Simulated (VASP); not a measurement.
# Te2Mo (P6_3/mmc) in VASP: notebook

The runs below take Te2Mo through single point, with PBE+U.

Everything below comes from runs of VASP 6.6.1. Logs are shortened: lines on timing, memory, paths and dates and some standing lists are left out, and cuts for length are marked.

### Step 1. The cell of the first run

Symmetry: P6_3/mmc, No. 194, hexagonal system. Conventional cell: a = 3.518 Å, b = 3.518 Å, c = 13.974 Å, α = 90.00°, β = 90.00°, γ = 120.00°. Te (site symmetry 3m) has 3 Mo at 2.72 Å and 7 Te at 3.52 to 3.61 Å within 3.7 Å. Within 3.6 Å of Mo (site symmetry -6m2) lie 6 Te at 2.72 Å and 6 Mo at 3.52 Å.

### Step 2. Single point, PBE+U

The input, INCAR:

```
  PREC = Accurate
  ENCUT = 520
  EDIFF = 1E-6
  ISMEAR = 0
  SIGMA = 0.01
  LREAL = False
  LASPH = True
  NELM = 150
  ALGO = Normal
  ISIF = 2
  LWAVE = False
  LCHARG = False
  LMAXMIX = 4
  LDAU = True
  LDAUTYPE = 2
  LDAUL = -1 2
  LDAUU = 0 1
  LDAUJ = 0 0
  LDAUPRINT = 1
  GGA = PE
  NBANDS = 35
  LUSENCCL = False
```

The input, KPOINTS:

```
regular mesh
0
Gamma
  6 6 2
```

The input, POSCAR:

```
Te2Mo
1.0
    3.5182000000      0.0000000000      0.0000000000
   -1.7591000000      3.0468505756      0.0000000000
    0.0000000000      0.0000000000     13.9736000000
Te Mo
4 2
Direct
    0.3333333333      0.6666666667      0.6210000000
    0.6666666667      0.3333333333      0.1210000000
    0.3333333333      0.6666666667      0.8790000000
    0.6666666667      0.3333333333      0.3790000000
    0.3333333333      0.6666666667      0.2500000000
    0.6666666667      0.3333333333      0.7500000000
```

Potentials or basis: VASP PAW PBE potentials, release 64 (Te, Mo_sv).

Launch:

```bash
$ cat potpaw_PBE.64/Te/POTCAR potpaw_PBE.64/Mo_sv/POTCAR > POTCAR
$ mpirun -np 1 vasp_std > vasp.out
```

OUTCAR:

```text
PREC = Accurate
   ENCUT = 520
   EDIFF = 1E-6
   ISMEAR = 0
   LREAL = False
   LASPH = True
   NELM = 150
   ISIF = 2
   GGA = PE

 ion  position               nearest neighbor table
   1  0.333  0.667  0.621-   6 2.72   6 2.72   6 2.72   3 3.61
   2  0.667  0.333  0.121-   5 2.72   5 2.72   5 2.72   4 3.61
   3  0.333  0.667  0.879-   6 2.72   6 2.72   6 2.72   1 3.61
   4  0.667  0.333  0.379-   5 2.72   5 2.72   5 2.72   2 3.61
   5  0.333  0.667  0.250-   2 2.72   4 2.72   2 2.72   4 2.72   2 2.72   4 2.72
   6  0.667  0.333  0.750-   1 2.72   3 2.72   1 2.72   3 2.72   1 2.72   3 2.72

  LATTYP: Found a hexagonal cell.
 ALAT       =     3.5182000000
 C/A-ratio  =     3.9718037633

  Lattice vectors:

 A1 = (   3.5182000000,   0.0000000000,   0.0000000000)
 A2 = (  -1.7591000000,   3.0468505756,   0.0000000000)
 A3 = (   0.0000000000,   0.0000000000,  13.9736000000)

Analysis of symmetry for initial positions (statically):
=====================================================================
 Subroutine PRICEL returns:
 Original cell was already a primitive cell.

 Routine SETGRP: Setting up the symmetry group for a
 hexagonal supercell.

 Subroutine GETGRP returns: Found 24 space group operations
 (whereof 12 operations were pure point group operations)
 out of a pool of 24 trial point group operations.

The static configuration has the point symmetry D_3d.
 The point group associated with its full space group is D_6h.

Analysis of symmetry for dynamics (positions and initial velocities):
=====================================================================
 Subroutine PRICEL returns:
 Original cell was already a primitive cell.

 Routine SETGRP: Setting up the symmetry group for a
 hexagonal supercell.

 Subroutine GETGRP returns: Found 24 space group operations
 (whereof 12 operations were pure point group operations)
 out of a pool of 24 trial point group operations.

The dynamic configuration has the point symmetry D_3d.
 The point group associated with its full space group is D_6h.

 Subroutine INISYM returns: Found 24 space group operations
 (whereof 12 operations are pure point group operations),
 and found     1 'primitive' translations

----------------------------------------------------------------------------------------

                                     Primitive cell

  volume of cell :     149.7890

  direct lattice vectors                    reciprocal lattice vectors
     3.518200000  0.000000000  0.000000000     0.284236257  0.164103880 -0.000000000
    -1.759100000  3.046850576  0.000000000     0.000000000  0.328207759  0.000000000
     0.000000000  0.000000000 13.973600000     0.000000000 -0.000000000  0.071563520

  length of vectors
     3.518200000  3.518200000 13.973600000     0.328207759  0.328207759  0.071563520

  position of ions in fractional coordinates (direct lattice)
     0.333333333  0.666666667  0.621000000
     0.666666667  0.333333333  0.121000000
     0.333333333  0.666666667  0.879000000
     0.666666667  0.333333333  0.379000000
     0.333333333  0.666666667  0.250000000
     0.666666667  0.333333333  0.750000000

  ion indices of the primitive-cell ions
   primitive index   ion index
                 1           1
                 2           2
                 3           3
                 4           4
                 5           5
                 6           6

----------------------------------------------------------------------------------------

 KPOINTS: regular mesh

Automatic generation of k-mesh.
 Grid dimensions read from file:
 generate k-points for:    6    6    2

 Generating k-lattice:

  Cartesian coordinates                     Fractional coordinates (reciprocal lattice)
     0.047372710  0.027350647 -0.000000000     0.166666667  0.000000000  0.000000000
     0.000000000  0.054701293  0.000000000     0.000000000  0.166666667  0.000000000
     0.000000000 -0.000000000  0.035781760     0.000000000  0.000000000  0.500000000

[... 50 lines left out ...]
   NFREE  =      0    steps in history (QN), initial steepest desc. (CG)
   ISIF   =      2    stress and relaxation
   ISYM   =      2    0-nonsym 1-usesym 2-fastsym
   POTIM  = 0.5000    time-step for ionic-motion
   TEBEG  =    0.0;   TEEND  =   0.0 temperature during run
   PSTRESS=    0.0 pullay stress
   NELECT =      52.0000    total number of electrons
   NUPDOWN=      -1.0000    fix difference up-down
   EMIN   =  10.00;   EMAX   =-10.00  energy-range for DOS
   EFERMI =   0.00;   METHOD = LEGACY
   ISMEAR =     0;   SIGMA  =   0.01  broadening in eV -4-tet -1-fermi 0-gaus
   EFERMI_NEDOS =   21; number of points for ismear=-14 and -15
   IALGO  =     38    algorithm
   IMIX   =      4    mixing-type and parameters
     AMIX     =   0.40;   BMIX     =  1.00
     AMIX_MAG =   1.60;   BMIX_MAG =  1.00
  volume/ion in A,a.u.               =      24.96       168.47
  Fermi-wavevector in a.u.,A,eV,Ry     =   1.150578  2.174277 18.011787  1.323829
  Thomas-Fermi vector in A             =   2.287241
   LORBIT       =      0    0 simple, 1 ext, 2 COOP (PROOUT), +10 PAW based schemes
 LDA+U is selected, type is set to LDAUTYPE =  2
   angular momentum for each species LDAUL =    -1    2
   U (eV)           for each species LDAUU =   0.0  1.0
   J (eV)           for each species LDAUJ =   0.0  0.0
   GGA     = PE    functional components
   LHFCALC =     F    Hartree Fock is set to
   AEXX    =    0.0000 exact exchange contribution
   IVDW    =     0    specifies the selected vdW correction
   LEPSILON=     F    determine dielectric tensor
   LRPA    =     F    only Hartree local field effects (RPA)
 non-spin polarized calculation
 Gauss-broadening in eV      SIGMA  =   0.01
  energy-cutoff  :      520.00
  volume of cell :      149.79
 maximum number of plane-waves:      4095
 NGX is ok and might be reduce to    28
   NGX = 13   NGY = 13   NGZ = 51

atom =   5  type =  2  l = 2

 onsite density matrix

spin component  1

  0.3987  0.0000 -0.0000 -0.0000 -0.0000
  0.0000  0.4091 -0.0000 -0.0000  0.0000
 -0.0000 -0.0000  0.3947  0.0000  0.0000
 -0.0000 -0.0000  0.0000  0.4091  0.0000
 -0.0000  0.0000  0.0000  0.0000  0.3987

spin component  2

  0.3987  0.0000 -0.0000 -0.0000 -0.0000
  0.0000  0.4091 -0.0000 -0.0000  0.0000
 -0.0000 -0.0000  0.3947  0.0000  0.0000
 -0.0000 -0.0000  0.0000  0.4091  0.0000
 -0.0000  0.0000  0.0000  0.0000  0.3987

 occupancies and eigenvectors

  o =  0.3947  v =  0.0000 -0.0000 -1.0000 -0.0000  0.0000  0.0000  0.0000  0.0000  0.0000  0.0000      0.0000  0.0000  0.0000  0.0000  0.0000  0.0000  0.0000  0.0000  0.0000  0.0000
  o =  0.3947  v =  0.0000  0.0000  0.0000  0.0000  0.0000  0.0000 -0.0000 -1.0000 -0.0000  0.0000      0.0000  0.0000  0.0000  0.0000  0.0000  0.0000  0.0000  0.0000  0.0000  0.0000
  o =  0.3987  v =  1.0000  0.0000  0.0000  0.0000  0.0000  0.0000  0.0000  0.0000  0.0000  0.0000      0.0000  0.0000  0.0000  0.0000  0.0000  0.0000  0.0000  0.0000  0.0000  0.0000
  o =  0.3987  v =  0.0000  0.0000  0.0000  0.0000  0.0000  1.0000  0.0000  0.0000  0.0000  0.0000      0.0000  0.0000  0.0000  0.0000  0.0000  0.0000  0.0000  0.0000  0.0000  0.0000
  o =  0.3987  v =  0.0000  0.0000  0.0000  0.0000  0.0000  0.0000 -0.0000  0.0000 -0.0000  1.0000      0.0000  0.0000  0.0000  0.0000  0.0000  0.0000  0.0000  0.0000  0.0000  0.0000
  o =  0.3987  v =  0.0000 -0.0000  0.0000 -0.0000  1.0000  0.0000  0.0000  0.0000  0.0000  0.0000      0.0000  0.0000  0.0000  0.0000  0.0000  0.0000  0.0000  0.0000  0.0000  0.0000
  o =  0.4091  v =  0.0000 -0.0000 -0.0000  1.0000  0.0000  0.0000  0.0000  0.0000  0.0000  0.0000      0.0000  0.0000  0.0000  0.0000  0.0000  0.0000  0.0000  0.0000  0.0000  0.0000
  o =  0.4091  v =  0.0000  0.0000  0.0000  0.0000  0.0000  0.0000 -0.0000 -0.0000  1.0000  0.0000      0.0000  0.0000  0.0000  0.0000  0.0000  0.0000  0.0000  0.0000  0.0000  0.0000
  o =  0.4091  v =  0.0000  0.0000  0.0000  0.0000  0.0000  0.0000  1.0000 -0.0000  0.0000  0.0000      0.0000  0.0000  0.0000  0.0000  0.0000  0.0000  0.0000  0.0000  0.0000  0.0000
  o =  0.4091  v =  0.0000  1.0000 -0.0000  0.0000  0.0000  0.0000  0.0000  0.0000  0.0000  0.0000      0.0000  0.0000  0.0000  0.0000  0.0000  0.0000  0.0000  0.0000  0.0000  0.0000

atom =   6  type =  2  l = 2

 onsite density matrix

spin component  1

  0.3987  0.0000 -0.0000 -0.0000 -0.0000
  0.0000  0.4091 -0.0000 -0.0000 -0.0000
 -0.0000 -0.0000  0.3947  0.0000  0.0000
 -0.0000 -0.0000  0.0000  0.4091  0.0000
 -0.0000 -0.0000  0.0000  0.0000  0.3987

spin component  2

  0.3987  0.0000 -0.0000 -0.0000 -0.0000
  0.0000  0.4091 -0.0000 -0.0000 -0.0000
 -0.0000 -0.0000  0.3947  0.0000  0.0000
 -0.0000 -0.0000  0.0000  0.4091  0.0000
 -0.0000 -0.0000  0.0000  0.0000  0.3987

 occupancies and eigenvectors

  o =  0.3947  v =  0.0000 -0.0000 -1.0000  0.0000  0.0000  0.0000  0.0000  0.0000  0.0000  0.0000      0.0000  0.0000  0.0000  0.0000  0.0000  0.0000  0.0000  0.0000  0.0000  0.0000
  o =  0.3947  v =  0.0000  0.0000  0.0000  0.0000  0.0000  0.0000 -0.0000 -1.0000  0.0000  0.0000      0.0000  0.0000  0.0000  0.0000  0.0000  0.0000  0.0000  0.0000  0.0000  0.0000
  o =  0.3987  v =  1.0000  0.0000  0.0000  0.0000  0.0000  0.0000  0.0000  0.0000  0.0000  0.0000      0.0000  0.0000  0.0000  0.0000  0.0000  0.0000  0.0000  0.0000  0.0000  0.0000
  o =  0.3987  v =  0.0000  0.0000  0.0000  0.0000  0.0000  1.0000  0.0000  0.0000  0.0000  0.0000      0.0000  0.0000  0.0000  0.0000  0.0000  0.0000  0.0000  0.0000  0.0000  0.0000
  o =  0.3987  v =  0.0000  0.0000  0.0000  0.0000  0.0000  0.0000  0.0000  0.0000  0.0000  1.0000      0.0000  0.0000  0.0000  0.0000  0.0000  0.0000  0.0000  0.0000  0.0000  0.0000
  o =  0.3987  v =  0.0000  0.0000  0.0000  0.0000  1.0000  0.0000  0.0000  0.0000  0.0000  0.0000      0.0000  0.0000  0.0000  0.0000  0.0000  0.0000  0.0000  0.0000  0.0000  0.0000
  o =  0.4091  v =  0.0000  0.0000  0.0000  1.0000 -0.0000  0.0000  0.0000  0.0000  0.0000  0.0000      0.0000  0.0000  0.0000  0.0000  0.0000  0.0000  0.0000  0.0000  0.0000  0.0000
  o =  0.4091  v =  0.0000  0.0000  0.0000  0.0000  0.0000  0.0000  0.0000  0.0000  1.0000 -0.0000      0.0000  0.0000  0.0000  0.0000  0.0000  0.0000  0.0000  0.0000  0.0000  0.0000
  o =  0.4091  v =  0.0000  0.0000  0.0000  0.0000  0.0000  0.0000  1.0000 -0.0000 -0.0000 -0.0000      0.0000  0.0000  0.0000  0.0000  0.0000  0.0000  0.0000  0.0000  0.0000  0.0000
  o =  0.4091  v =  0.0000  1.0000 -0.0000 -0.0000 -0.0000  0.0000  0.0000  0.0000  0.0000  0.0000      0.0000  0.0000  0.0000  0.0000  0.0000  0.0000  0.0000  0.0000  0.0000  0.0000

 number of electron      51.9999997 magnetization

 Free energy of the ion-electron system (eV)
  ---------------------------------------------------
  ext. energy  EPLUGINS =         0.00000000
  ---------------------------------------------------
  free energy    TOTEN  =       -33.58036094 eV

  energy without entropy =      -33.58036094  energy(sigma->0) =      -33.58036094

 E-fermi :   8.3095     XC(G=0): -10.4438

 val. band max:        8.1831638850   @ k =   0.0000   0.0000   0.0000
 cond. band min:       9.0000854895   @ k =   0.1667   0.1667   0.0000
 fundamental gap:      0.8169216045
 Fermi energy:         8.3095416832

 k-point     1 :       0.0000    0.0000    0.0000
  band No.  band energies     occupation
      1     -52.7424      2.00000
      2     -52.7424      2.00000
      3     -26.9074      2.00000
      4     -26.9074      2.00000
      5     -26.7819      2.00000
      6     -26.7819      2.00000
[... 521 lines left out ...]
     34      11.7931      0.00000
     35      13.1150      0.00000

------------------------ aborting loop because EDIFF is reached ----------------------------------------

  FORCE on cell =-STRESS in cart. coord.  units (eV):
  Direction    XX          YY          ZZ          XY          YZ          ZX
  --------------------------------------------------------------------------------------
  -------------------------------------------------------------------------------------
  Total        2.7531645      2.7531645      3.5490094      0.0000000      0.0000000      0.0000000
  in kB       29.4484714     29.4484714     37.9610086      0.0000000      0.0000000      0.0000000
  external PRESSURE =      32.2859838 kB  Pullay stress =       0.0000000 kB

 VOLUME and BASIS-vectors are now :
 -----------------------------------------------------------------------------
  energy-cutoff  :      520.00
  volume of cell :      149.79
      direct lattice vectors                 reciprocal lattice vectors
     3.518200000  0.000000000  0.000000000     0.284236257  0.164103880 -0.000000000
    -1.759100000  3.046850576  0.000000000     0.000000000  0.328207759  0.000000000
     0.000000000  0.000000000 13.973600000     0.000000000 -0.000000000  0.071563520

 POSITION                                       TOTAL-FORCE (eV/Angst)
 -----------------------------------------------------------------------------------
     -0.00000      2.03123      8.67761         0.000000     -0.000000     -0.242882
      1.75910      1.01562      1.69081        -0.000000      0.000000     -0.242882
     -0.00000      2.03123     12.28279        -0.000000     -0.000000      0.242882
      1.75910      1.01562      5.29599        -0.000000      0.000000      0.242882
     -0.00000      2.03123      3.49340        -0.000000     -0.000000     -0.000000
      1.75910      1.01562     10.48020         0.000000     -0.000000     -0.000000
 -----------------------------------------------------------------------------------
    total drift:                               -0.000000      0.000000     -0.000000

  FREE ENERGIE OF THE ION-ELECTRON SYSTEM (eV)
  ---------------------------------------------------
  free  energy   TOTEN  =       -33.5803609355 eV

  energy  without entropy=      -33.5803609355  energy(sigma->0) =      -33.58036094
```

Run time: 58 s. Hardware: 1 × NVIDIA H100 80GB with 1 thread of AMD EPYC 7R13 (Zen 3), shared host; peak memory 1.3 GiB.

Results:

* Free energy: -33.5804 eV
* Pressure: 3.2 GPa
* Largest force: 0.243 eV/Å
* Band gap on the k mesh: 0.82 eV (least direct gap 1.04 eV)

Forces on the atoms (eV/Å):
```
Te   0.000  0.000 -0.243
Te   0.000  0.000 -0.243
Te   0.000  0.000  0.243
Te   0.000  0.000  0.243
Mo   0.000  0.000  0.000
Mo   0.000  0.000  0.000
```

Stress tensor (GPa, compression positive):
```
2.94 0.00 0.00
0.00 2.94 0.00
0.00 0.00 3.80
```

Eigenvalues of the final occupation matrices:
| site | spin | trace | eigenvalues |
| --- | --- | --- | --- |
| site 5 d | 1 | 2.01 | 0.39 0.40 0.40 0.41 0.41 |
| site 5 d | 2 | 2.01 | 0.39 0.40 0.40 0.41 0.41 |
| site 6 d | 1 | 2.01 | 0.39 0.40 0.40 0.41 0.41 |
| site 6 d | 2 | 2.01 | 0.39 0.40 0.40 0.41 0.41 |

Caveat: the cell stands under pressure; spin-orbit coupling is left out, which moves the levels of the heavy elements; this functional lacks dispersion, which binds layers or chains, so the pressure and a relaxed spacing across them are unreliable; the U is typed as a test and isn't derived for this compound. A k mesh can miss the band edges.

### Step 3. Single point, PBE+U

INCAR: that of step 2 with these lines changed.

```diff
@@ -2,3 +2,3 @@
   ENCUT = 520
-  EDIFF = 1E-6
+  EDIFF = 1E-7
   ISMEAR = 0
@@ -16,3 +16,3 @@
   LDAUL = -1 2
-  LDAUU = 0 1
+  LDAUU = 0 5
   LDAUJ = 0 0
```

KPOINTS is that of step 2.

POSCAR is that of step 2.

Potentials or basis: VASP PAW PBE potentials, release 64 (Te, Mo_sv).

Launch:

```bash
$ cat potpaw_PBE.64/Te/POTCAR potpaw_PBE.64/Mo_sv/POTCAR > POTCAR
$ mpirun -np 1 vasp_std > vasp.out
```

It took 72 s on 1 × NVIDIA H100 80GB with 1 thread of AMD EPYC 7R13 (Zen 3), shared host; peak memory 1.3 GiB.

Results (log left out):

```yaml
Free_energy: -24.0044 eV
Pressure: 4.7 GPa
Largest_force: 0.458 eV/Å
Band_gap_on_the_k_mesh: 0.79 eV (least direct gap 1.05 eV)
```

Forces on the atoms (eV/Å):
```
Te   0.000  0.000 -0.458
Te   0.000  0.000 -0.458
Te   0.000  0.000  0.458
Te   0.000  0.000  0.458
Mo   0.000  0.000  0.000
Mo   0.000  0.000  0.000
```

Stress tensor (GPa, compression positive):
```
4.21 0.00 0.00
0.00 4.21 0.00
0.00 0.00 5.55
```

Levels at points of the mesh, in eV from the valence-band top:
```
           k point  band 24  band 25  band 26  band 27  band 28  band 29
(0.00, 0.00, 0.00)    -1.05    -0.45     0.00     2.81     2.81     2.94
(0.50, 0.00, 0.00)    -1.03    -0.72    -0.43     1.27     1.33     1.48
(0.00, 0.00, 0.50)    -1.09    -0.11    -0.11     2.85     2.85     2.85
(0.50, 0.00, 0.50)    -1.05    -0.58    -0.58     1.30     1.30     1.65
```

Eigenvalues of the final occupation matrices:
| site | spin | trace | eigenvalues |
| --- | --- | --- | --- |
| site 5 d | 1 | 1.96 | 0.38 0.39 0.39 0.40 0.40 |
| site 5 d | 2 | 1.96 | 0.38 0.39 0.39 0.40 0.40 |
| site 6 d | 1 | 1.96 | 0.38 0.39 0.39 0.40 0.40 |
| site 6 d | 2 | 1.96 | 0.38 0.39 0.39 0.40 0.40 |

Caveat: the cell stands under pressure; semilocal functionals underestimate gaps, and a narrow one can read as zero; spin-orbit coupling is left out, which moves the levels of the heavy elements; this functional lacks dispersion, which binds layers or chains, so the pressure and a relaxed spacing across them are unreliable; the U is typed as a test and isn't derived for this compound. A k mesh can miss the band edges.
